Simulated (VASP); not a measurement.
# Mg2Ge (Fm-3m) in VASP: notebook

The runs below take Mg2Ge through single point, with PBE.

All numbers are computed with VASP 6.6.1; they aren't measurements. Logs are shortened: lines on timing, memory, paths and dates and some standing lists are left out, and cuts for length are marked.

## 1. The cell of the first run

It takes space group Fm-3m (No. 225, cubic). The conventional cell has a = 6.486 Å, b = 6.486 Å, c = 6.486 Å, α = 90.00°, β = 90.00°, γ = 90.00°. Within 3.7 Å of Mg (site symmetry -43m) lie 4 Ge at 2.81 Å and 6 Mg at 3.24 Å. Ge (site symmetry m-3m) has 8 Mg at 2.81 Å within 3.7 Å.

## 2. Single point, PBE (22.73 Å³/atom)

Input file INCAR:

```
SYSTEM = Mg2Ge
PREC = Accurate
ENCUT = 600
EDIFF = 1E-6
ISMEAR = 0
SIGMA = 0.01
LREAL = .FALSE.
LASPH = .TRUE.
NELM = 120
ALGO = Normal
ISIF = 2
LWAVE = .FALSE.
LCHARG = .TRUE.
GGA = PE
LELF = .TRUE.
LVHAR = .TRUE.
NBANDS = 16
GGA_COMPAT = .FALSE.
```

Input file KPOINTS:

```
Automatic mesh
0
G
  12 12 12
  0 0 0
```

Input file POSCAR:

```
Mg2Ge
1.0
    0.0000000000      3.2427530443      3.2427530443
    3.2427530443      0.0000000000      3.2427530443
    3.2427530443      3.2427530443      0.0000000000
Mg Ge
2 1
Direct
    0.2500000000      0.2500000000      0.2500000000
    0.7500000000      0.7500000000      0.7500000000
    0.0000000000      0.0000000000      0.0000000000
```

Potentials or basis: VASP PAW PBE potentials, release 64 (Mg, Ge_d).

Run with:

```console
cat potpaw_PBE.64/Mg/POTCAR potpaw_PBE.64/Ge_d/POTCAR > POTCAR
mpirun -np 1 vasp_std > vasp.out
```

OUTCAR:

```text
SYSTEM = Mg2Ge
   PREC = Accurate
   ENCUT = 600
   EDIFF = 1E-6
   ISMEAR = 0
   LREAL = .FALSE.
   LASPH = .TRUE.
   NELM = 120
   ISIF = 2
   GGA = PE

 ion  position               nearest neighbor table
   1  0.250  0.250  0.250-   3 2.81   3 2.81   3 2.81   3 2.81   2 3.24   2 3.24   2 3.24   2 3.24
                             2 3.24   2 3.24
   2  0.750  0.750  0.750-   3 2.81   3 2.81   3 2.81   3 2.81   1 3.24   1 3.24   1 3.24   1 3.24
                             1 3.24   1 3.24
   3  0.000  0.000  0.000-   2 2.81   2 2.81   2 2.81   1 2.81   1 2.81   1 2.81   2 2.81   1 2.81

  LATTYP: Found a face centered cubic cell.
 ALAT       =     6.4855060886

  Lattice vectors:

 A1 = (   0.0000000000,   3.2427530443,   3.2427530443)
 A2 = (   3.2427530443,   0.0000000000,   3.2427530443)
 A3 = (   3.2427530443,   3.2427530443,   0.0000000000)

Analysis of symmetry for initial positions (statically):
=====================================================================
 Subroutine PRICEL returns:
 Original cell was already a primitive cell.

 Routine SETGRP: Setting up the symmetry group for a
 face centered cubic supercell.

 Subroutine GETGRP returns: Found 48 space group operations
 (whereof 48 operations were pure point group operations)
 out of a pool of 48 trial point group operations.

The static configuration has the point symmetry O_h .

Analysis of symmetry for dynamics (positions and initial velocities):
=====================================================================
 Subroutine PRICEL returns:
 Original cell was already a primitive cell.

 Routine SETGRP: Setting up the symmetry group for a
 face centered cubic supercell.

 Subroutine GETGRP returns: Found 48 space group operations
 (whereof 48 operations were pure point group operations)
 out of a pool of 48 trial point group operations.

The dynamic configuration has the point symmetry O_h .

 Subroutine INISYM returns: Found 48 space group operations
 (whereof 48 operations are pure point group operations),
 and found     1 'primitive' translations

----------------------------------------------------------------------------------------

                                     Primitive cell

  volume of cell :      68.1980

  direct lattice vectors                    reciprocal lattice vectors
     0.000000000  3.242753044  3.242753044    -0.154189972  0.154189972  0.154189972
     3.242753044  0.000000000  3.242753044     0.154189972 -0.154189972  0.154189972
     3.242753044  3.242753044  0.000000000     0.154189972  0.154189972 -0.154189972

[... 88 lines left out ...]
   NSW    =      0    number of steps for IOM
   IBRION =     -1    ionic relax: 0-MD 1-quasi-New 2-CG
   NFREE  =      0    steps in history (QN), initial steepest desc. (CG)
   ISIF   =      2    stress and relaxation
   ISYM   =      2    0-nonsym 1-usesym 2-fastsym
   POTIM  = 0.5000    time-step for ionic-motion
   TEBEG  =    0.0;   TEEND  =   0.0 temperature during run
   PSTRESS=    0.0 pullay stress
   NELECT =      18.0000    total number of electrons
   NUPDOWN=      -1.0000    fix difference up-down
   EMIN   =  10.00;   EMAX   =-10.00  energy-range for DOS
   EFERMI =   0.00;   METHOD = LEGACY
   ISMEAR =     0;   SIGMA  =   0.01  broadening in eV -4-tet -1-fermi 0-gaus
   EFERMI_NEDOS =   21; number of points for ismear=-14 and -15
   IALGO  =     38    algorithm
   IMIX   =      4    mixing-type and parameters
     AMIX     =   0.40;   BMIX     =  1.00
     AMIX_MAG =   1.60;   BMIX_MAG =  1.00
  volume/ion in A,a.u.               =      22.73       153.41
  Fermi-wavevector in a.u.,A,eV,Ry     =   1.050127  1.984452 15.004050  1.102767
  Thomas-Fermi vector in A             =   2.185117
   LORBIT       =      0    0 simple, 1 ext, 2 COOP (PROOUT), +10 PAW based schemes
   GGA     = PE    functional components
   LHFCALC =     F    Hartree Fock is set to
   AEXX    =    0.0000 exact exchange contribution
   IVDW    =     0    specifies the selected vdW correction
   LEPSILON=     F    determine dielectric tensor
   LRPA    =     F    only Hartree local field effects (RPA)
 non-spin polarized calculation
 Gauss-broadening in eV      SIGMA  =   0.01
  energy-cutoff  :      600.00
  volume of cell :       68.20
 maximum number of plane-waves:      2301
 NGX is ok and might be reduce to    40
   NGX = 19   NGY = 19   NGZ = 19

 number of electron      18.0000006 magnetization

 Free energy of the ion-electron system (eV)
  ---------------------------------------------------
  ext. energy  EPLUGINS =         0.00000000
  ---------------------------------------------------
  free energy    TOTEN  =        -8.35254402 eV

  energy without entropy =       -8.35254402  energy(sigma->0) =       -8.35254402

 E-fermi :   3.2865     XC(G=0):  -8.9094

 val. band max:        3.2432783417   @ k =   0.0000   0.0000   0.0000
 cond. band min:       3.4324480778   @ k =   0.5000   0.5000   0.0000
 fundamental gap:      0.1891697361
 Fermi energy:         3.2864751320

 k-point     1 :       0.0000    0.0000    0.0000
  band No.  band energies     occupation
      1     -20.4761      2.00000
      2     -20.4761      2.00000
      3     -20.4761      2.00000
      4     -20.4601      2.00000
      5     -20.4601      2.00000
      6      -6.3030      2.00000
[... 433 lines left out ...]
      3     -20.4750      2.00000
      4     -20.4600      2.00000
      5     -20.4599      2.00000
      6      -5.0386      2.00000
[... 8 lines left out ...]
     15       9.7722      0.00000
     16      10.4461      0.00000

 [... further k-points ...]

------------------------ aborting loop because EDIFF is reached ----------------------------------------

  FORCE on cell =-STRESS in cart. coord.  units (eV):
  Direction    XX          YY          ZZ          XY          YZ          ZX
  --------------------------------------------------------------------------------------
  -------------------------------------------------------------------------------------
  Total       -0.6428185     -0.6428185     -0.6428185      0.0000000      0.0000000     -0.0000000
  in kB      -15.1017508    -15.1017508    -15.1017508      0.0000000      0.0000000     -0.0000000
  external PRESSURE =     -15.1017508 kB  Pullay stress =       0.0000000 kB

 VOLUME and BASIS-vectors are now :
 -----------------------------------------------------------------------------
  energy-cutoff  :      600.00
  volume of cell :       68.20
      direct lattice vectors                 reciprocal lattice vectors
     0.000000000  3.242753044  3.242753044    -0.154189972  0.154189972  0.154189972
     3.242753044  0.000000000  3.242753044     0.154189972 -0.154189972  0.154189972
     3.242753044  3.242753044  0.000000000     0.154189972  0.154189972 -0.154189972

 POSITION                                       TOTAL-FORCE (eV/Angst)
 -----------------------------------------------------------------------------------
      1.62138      1.62138      1.62138        -0.000000     -0.000000     -0.000000
      4.86413      4.86413      4.86413         0.000000      0.000000      0.000000
      0.00000      0.00000      0.00000         0.000000      0.000000     -0.000000
 -----------------------------------------------------------------------------------
    total drift:                               -0.000000      0.000000     -0.000000

  FREE ENERGIE OF THE ION-ELECTRON SYSTEM (eV)
  ---------------------------------------------------
  free  energy   TOTEN  =        -8.3525440244 eV

  energy  without entropy=       -8.3525440244  energy(sigma->0) =       -8.35254402
```

OSZICAR:

```text
N       E                     dE             d eps       ncg     rms          rms(c)
DAV:   1     0.915863169593E+02    0.91586E+02   -0.94202E+03  2456   0.195E+03
DAV:   2     0.367752451110E+01   -0.87909E+02   -0.84250E+02  2456   0.454E+02
DAV:   3    -0.845786664518E+01   -0.12135E+02   -0.12096E+02  2968   0.939E+01
DAV:   4    -0.882312386975E+01   -0.36526E+00   -0.36521E+00  2736   0.168E+01
DAV:   5    -0.883095222403E+01   -0.78284E-02   -0.78281E-02  3104   0.269E+00    0.317E+00
DAV:   6    -0.842852663873E+01    0.40243E+00   -0.46801E-01  2816   0.358E+00    0.163E+00
DAV:   7    -0.835168617588E+01    0.76840E-01   -0.24701E-01  2848   0.306E+00    0.545E-01
DAV:   8    -0.835273848246E+01   -0.10523E-02   -0.20639E-02  2976   0.208E+00    0.120E-01
DAV:   9    -0.835251263339E+01    0.22585E-03   -0.19158E-03  3016   0.730E-01    0.327E-02
DAV:  10    -0.835253269409E+01   -0.20061E-04   -0.94630E-05  2640   0.613E-02    0.109E-02
DAV:  11    -0.835254410975E+01   -0.11416E-04   -0.23134E-05  2520   0.410E-02    0.448E-03
DAV:  12    -0.835254402443E+01    0.85328E-07   -0.21846E-06  2512   0.186E-02
   1 F= -.83525440E+01 E0= -.83525440E+01  d E =-.771197E-13
```

It took 1.7 min on 1 thread of AMD EPYC 7R43 (Zen 3), shared host; peak memory 0.26 GiB.

What came out:

* Free energy: -8.3525 eV
* Pressure: -1.5 GPa
* Band gap on the k mesh: 0.19 eV (least direct gap 0.78 eV)

A k mesh can miss the band edges.

## 3. Single point, PBE (23.17 Å³/atom)

This run uses another cell than the first one, of 23.17 Å³/atom.

Input file INCAR:

```
SYSTEM = Mg2Ge
ALGO = Normal ; EDIFF = 1E-6
ENCUT = 600 ; GGA = PE
GGA_COMPAT = .False. ; ISIF = 2
ISMEAR = 0 ; LASPH = .True.
LCHARG = .True. ; LELF = .True.
LREAL = .False. ; LVHAR = .True.
LWAVE = .False. ; NBANDS = 16
NELM = 120 ; PREC = Accurate
SIGMA = 0.01
```

Input file KPOINTS:

```
k-points
0
Gamma
  12 12 12
  0 0 0
```

Input file POSCAR:

```
Mg2Ge
1.0
    0.0000000000      3.2636073348      3.2636073348
    3.2636073348      0.0000000000      3.2636073348
    3.2636073348      3.2636073348      0.0000000000
Mg Ge
2 1
Direct
    0.2500000000      0.2500000000      0.2500000000
    0.7500000000      0.7500000000      0.7500000000
    0.0000000000      0.0000000000      0.0000000000
```

Potentials or basis: VASP PAW PBE potentials, release 64 (Mg, Ge_d).

Run with:

```console
cat potpaw_PBE.64/Mg/POTCAR potpaw_PBE.64/Ge_d/POTCAR > POTCAR
mpirun -np 1 vasp_std > vasp.out
```

It took 1.8 min on 1 thread of AMD EPYC 7R43 (Zen 3), shared host; peak memory 0.26 GiB.

It converged, with:

| Item | Value |
| --- | --- |
| Free energy | -8.3368 eV |
| Pressure | -2.3 GPa |
| Band gap on the k mesh | 0.20 eV (least direct gap 0.68 eV) |

Levels at points of the mesh, in eV from the valence-band top:
| k point | band 6 | band 7 | band 8 | band 9 | band 10 | band 11 | band 12 | band 13 |
| --- | --- | --- | --- | --- | --- | --- | --- | --- |
| (0.00, 0.00, 0.00) | -9.47 | 0.00 | 0.00 | 0.00 | 0.68 | 2.69 | 2.69 | 2.69 |
| (0.50, 0.00, 0.00) | -8.35 | -4.64 | -0.71 | -0.71 | 0.73 | 2.69 | 2.69 | 4.68 |
| (0.50, 0.50, 0.00) | -7.94 | -4.36 | -1.92 | -1.92 | 0.20 | 0.41 | 7.52 | 7.52 |
